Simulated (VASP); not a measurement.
# SnAs (Fm-3m) in VASP: further runs

One crystal, SnAs, is run at these levels: LDA, PBE; tasks: single point.

Everything below comes from runs of VASP 6.6.1. Logs are shortened: lines on timing, memory, paths and dates and some standing lists are left out, and cuts for length are marked.

**1. The crystal as given**

Symmetry: Fm-3m, No. 225, cubic system. Conventional cell: a = 5.681 Å, b = 5.681 Å, c = 5.681 Å, α = 90.00°, β = 90.00°, γ = 90.00°. Sn (site symmetry m-3m) has 6 As at 2.84 Å as nearest neighbours. As (site symmetry m-3m) is surrounded by 6 Sn at 2.84 Å.

**2. Single point, LDA**

File INCAR:

```
SYSTEM = SnAs
ALGO     = Normal         ! electronic algorithm
EDIFF    = 1E-6           ! SCF threshold, eV
ENCUT    = 520            ! plane-wave cutoff, eV
GGA      = CA             ! functional
ISIF     = 2              ! what is computed and relaxed
ISMEAR   = -1             ! smearing method
LASPH    = .True.         ! aspherical terms in the spheres
LCHARG   = .False.        ! write CHGCAR
LREAL    = .False.        ! projectors in reciprocal space
LWAVE    = .False.        ! write WAVECAR
NBANDS   = 16             ! bands
NELM     = 100            ! most SCF steps
PREC     = Accurate       ! precision mode
SIGMA    = 0.05           ! smearing width, eV
```

File KPOINTS:

```
k-points
0
Gamma
  11 11 11
  0 0 0
```

File POSCAR:

```
SnAs
1.0
    0.0000000000      2.8405000000      2.8405000000
    2.8405000000      0.0000000000      2.8405000000
    2.8405000000      2.8405000000      0.0000000000
Sn As
1 1
Direct
    0.0000000000      0.0000000000      0.0000000000
    0.5000000000      0.5000000000      0.5000000000
```

Potentials or basis: VASP PAW LDA potentials, release 64 (Sn_d, As).

On the command line:

```bash
$ cat potpaw_LDA.64/Sn_d/POTCAR potpaw_LDA.64/As/POTCAR > POTCAR
$ mpirun -np 1 vasp_std > vasp.out
```

OUTCAR:

```text
SYSTEM = SnAs
   EDIFF = 1E-6
   ENCUT = 520
   GGA = CA
   ISIF = 2
   ISMEAR = -1
   LASPH = .True.
   LREAL = .False.
   NELM = 100
   PREC = Accurate

 ion  position               nearest neighbor table
   1  0.000  0.000  0.000-   2 2.84   2 2.84   2 2.84   2 2.84   2 2.84   2 2.84
   2  0.500  0.500  0.500-   1 2.84   1 2.84   1 2.84   1 2.84   1 2.84   1 2.84

  LATTYP: Found a face centered cubic cell.
 ALAT       =     5.6810000000

  Lattice vectors:

 A1 = (   0.0000000000,   2.8405000000,   2.8405000000)
 A2 = (   2.8405000000,   0.0000000000,   2.8405000000)
 A3 = (   2.8405000000,   2.8405000000,   0.0000000000)

Analysis of symmetry for initial positions (statically):
=====================================================================
 Subroutine PRICEL returns:
 Original cell was already a primitive cell.

 Routine SETGRP: Setting up the symmetry group for a
 face centered cubic supercell.

 Subroutine GETGRP returns: Found 48 space group operations
 (whereof 48 operations were pure point group operations)
 out of a pool of 48 trial point group operations.

The static configuration has the point symmetry O_h .

Analysis of symmetry for dynamics (positions and initial velocities):
=====================================================================
 Subroutine PRICEL returns:
 Original cell was already a primitive cell.

 Routine SETGRP: Setting up the symmetry group for a
 face centered cubic supercell.

 Subroutine GETGRP returns: Found 48 space group operations
 (whereof 48 operations were pure point group operations)
 out of a pool of 48 trial point group operations.

The dynamic configuration has the point symmetry O_h .

 Subroutine INISYM returns: Found 48 space group operations
 (whereof 48 operations are pure point group operations),
 and found     1 'primitive' translations

----------------------------------------------------------------------------------------

                                     Primitive cell

  volume of cell :      45.8368

  direct lattice vectors                    reciprocal lattice vectors
     0.000000000  2.840500000  2.840500000    -0.176025348  0.176025348  0.176025348
     2.840500000  0.000000000  2.840500000     0.176025348 -0.176025348  0.176025348
     2.840500000  2.840500000  0.000000000     0.176025348  0.176025348 -0.176025348

  length of vectors
     4.017073624  4.017073624  4.017073624     0.304884846  0.304884846  0.304884846

  position of ions in fractional coordinates (direct lattice)
     0.000000000  0.000000000  0.000000000
[... 80 lines left out ...]
   EDIFFG = 0.1E-04   stopping-criterion for IOM
   NSW    =      0    number of steps for IOM
   IBRION =     -1    ionic relax: 0-MD 1-quasi-New 2-CG
   NFREE  =      0    steps in history (QN), initial steepest desc. (CG)
   ISIF   =      2    stress and relaxation
   ISYM   =      2    0-nonsym 1-usesym 2-fastsym
   POTIM  = 0.5000    time-step for ionic-motion
   TEBEG  =    0.0;   TEEND  =   0.0 temperature during run
   PSTRESS=    0.0 pullay stress
   NELECT =      19.0000    total number of electrons
   NUPDOWN=      -1.0000    fix difference up-down
   EMIN   =  10.00;   EMAX   =-10.00  energy-range for DOS
   EFERMI =   0.00;   METHOD = LEGACY
   ISMEAR =    -1;   SIGMA  =   0.05  broadening in eV -4-tet -1-fermi 0-gaus
   EFERMI_NEDOS =   21; number of points for ismear=-14 and -15
   IALGO  =     38    algorithm
   IMIX   =      4    mixing-type and parameters
     AMIX     =   0.40;   BMIX     =  1.00
     AMIX_MAG =   1.60;   BMIX_MAG =  1.00
  volume/ion in A,a.u.               =      22.92       154.66
  Fermi-wavevector in a.u.,A,eV,Ry     =   1.220641  2.306677 20.272193  1.489964
  Thomas-Fermi vector in A             =   2.355851
   LORBIT       =      0    0 simple, 1 ext, 2 COOP (PROOUT), +10 PAW based schemes
   GGA     = CA    functional components
   LHFCALC =     F    Hartree Fock is set to
   AEXX    =    0.0000 exact exchange contribution
   IVDW    =     0    specifies the selected vdW correction
   LEPSILON=     F    determine dielectric tensor
   LRPA    =     F    only Hartree local field effects (RPA)
 non-spin polarized calculation
  energy-cutoff  :      520.00
  volume of cell :       45.84
 maximum number of plane-waves:      1252
 NGX is ok and might be reduce to    30
   NGX = 15   NGY = 15   NGZ = 15

 number of electron      18.9999997 magnetization

 Free energy of the ion-electron system (eV)
  ---------------------------------------------------
  ext. energy  EPLUGINS =         0.00000000
  ---------------------------------------------------
  free energy    TOTEN  =       -10.06761310 eV

  energy without entropy =      -10.06350674  energy(sigma->0) =      -10.06555992

 E-fermi :   7.2294     XC(G=0): -10.6388

 val. band max:        7.1590419184   @ k =  -0.3636   0.1818   0.0000
 cond. band min:       7.2673499860   @ k =  -0.2727   0.3636   0.0909
 fundamental gap:      0.1083080676
 Fermi energy:         7.2294415238

 k-point     1 :       0.0000    0.0000    0.0000
  band No.  band energies     occupation
      1     -14.3082      2.00000
      2     -14.3082      2.00000
      3     -14.2939      2.00000
      4     -14.2939      2.00000
      5     -14.2939      2.00000
      6      -6.1849      2.00000
[... 433 lines left out ...]
      3     -14.2908      2.00000
      4     -14.2826      2.00000
      5     -14.2772      2.00000
      6      -5.1391      2.00000
[... 8 lines left out ...]
     15      14.4520      0.00000
     16      17.3169      0.00000

 [... further k-points ...]

------------------------ aborting loop because EDIFF is reached ----------------------------------------

  FORCE on cell =-STRESS in cart. coord.  units (eV):
  Direction    XX          YY          ZZ          XY          YZ          ZX
  --------------------------------------------------------------------------------------
  -------------------------------------------------------------------------------------
  Total       -0.0907955     -0.0907955     -0.0907955      0.0000000     -0.0000000      0.0000000
  in kB       -3.1736600     -3.1736600     -3.1736600      0.0000000     -0.0000000      0.0000000
  external PRESSURE =      -3.1736600 kB  Pullay stress =       0.0000000 kB

 VOLUME and BASIS-vectors are now :
 -----------------------------------------------------------------------------
  energy-cutoff  :      520.00
  volume of cell :       45.84
      direct lattice vectors                 reciprocal lattice vectors
     0.000000000  2.840500000  2.840500000    -0.176025348  0.176025348  0.176025348
     2.840500000  0.000000000  2.840500000     0.176025348 -0.176025348  0.176025348
     2.840500000  2.840500000  0.000000000     0.176025348  0.176025348 -0.176025348

 POSITION                                       TOTAL-FORCE (eV/Angst)
 -----------------------------------------------------------------------------------
      0.00000      0.00000      0.00000        -0.000000     -0.000000      0.000000
      2.84050      2.84050      2.84050         0.000000      0.000000      0.000000
 -----------------------------------------------------------------------------------
    total drift:                               -0.000000      0.000000      0.000000

  FREE ENERGIE OF THE ION-ELECTRON SYSTEM (eV)
  ---------------------------------------------------
  free  energy   TOTEN  =       -10.0676131048 eV

  energy  without entropy=      -10.0635067437  energy(sigma->0) =      -10.06555992
```

OSZICAR:

```text
N       E                     dE             d eps       ncg     rms          rms(c)
DAV:   1     0.114938823905E+03    0.11494E+03   -0.90140E+03  1848   0.146E+03
DAV:   2    -0.586237756451E+00   -0.11553E+03   -0.11192E+03  1952   0.367E+02
DAV:   3    -0.997242324119E+01   -0.93862E+01   -0.93208E+01  2264   0.851E+01
DAV:   4    -0.101879211333E+02   -0.21550E+00   -0.21546E+00  2120   0.139E+01
DAV:   5    -0.101948580524E+02   -0.69369E-02   -0.69368E-02  2472   0.240E+00    0.294E+00
DAV:   6    -0.100812063412E+02    0.11365E+00   -0.20113E-01  2712   0.425E+00    0.173E+00
DAV:   7    -0.100694328428E+02    0.11773E-01   -0.44990E-02  2376   0.143E+00    0.579E-01
DAV:   8    -0.100676600891E+02    0.17728E-02   -0.38977E-03  2320   0.664E-01    0.664E-02
DAV:   9    -0.100676137683E+02    0.46321E-04   -0.31860E-04  2416   0.198E-01    0.615E-02
DAV:  10    -0.100676142683E+02   -0.50002E-06   -0.24469E-05  2208   0.347E-02    0.308E-02
DAV:  11    -0.100676130648E+02    0.12035E-05   -0.66506E-06  2488   0.231E-02    0.624E-03
DAV:  12    -0.100676131048E+02   -0.40012E-07   -0.91597E-07  1280   0.114E-02
   1 F= -.10067613E+02 E0= -.10065560E+02  d E =-.410636E-02
```

stdout:

```text
POSCAR found type information on POSCAR SnAs
 POSCAR found :  2 types and       2 ions
 scaLAPACK will be used
 LDA part: xc-table for (Slater(with rela. corr.)+CA(PZ))
 , standard interpolation
 POSCAR, INCAR and KPOINTS ok, starting setup
 FFT: planning ... GRIDC
 FFT: planning ... GRID_SOFT
 FFT: planning ... GRID
 WAVECAR not read
 entering main loop
```

Wall time 31 s (1 thread of Intel Xeon Platinum 8488C (Sapphire Rapids), shared host); peak memory 0.17 GiB.

What came out:

```yaml
Free_energy: -10.0676 eV
Pressure: -0.3 GPa
Band_gap_on_the_k_mesh: none (metal or under the smearing width)
```

(Continued in part 2 of 2.)
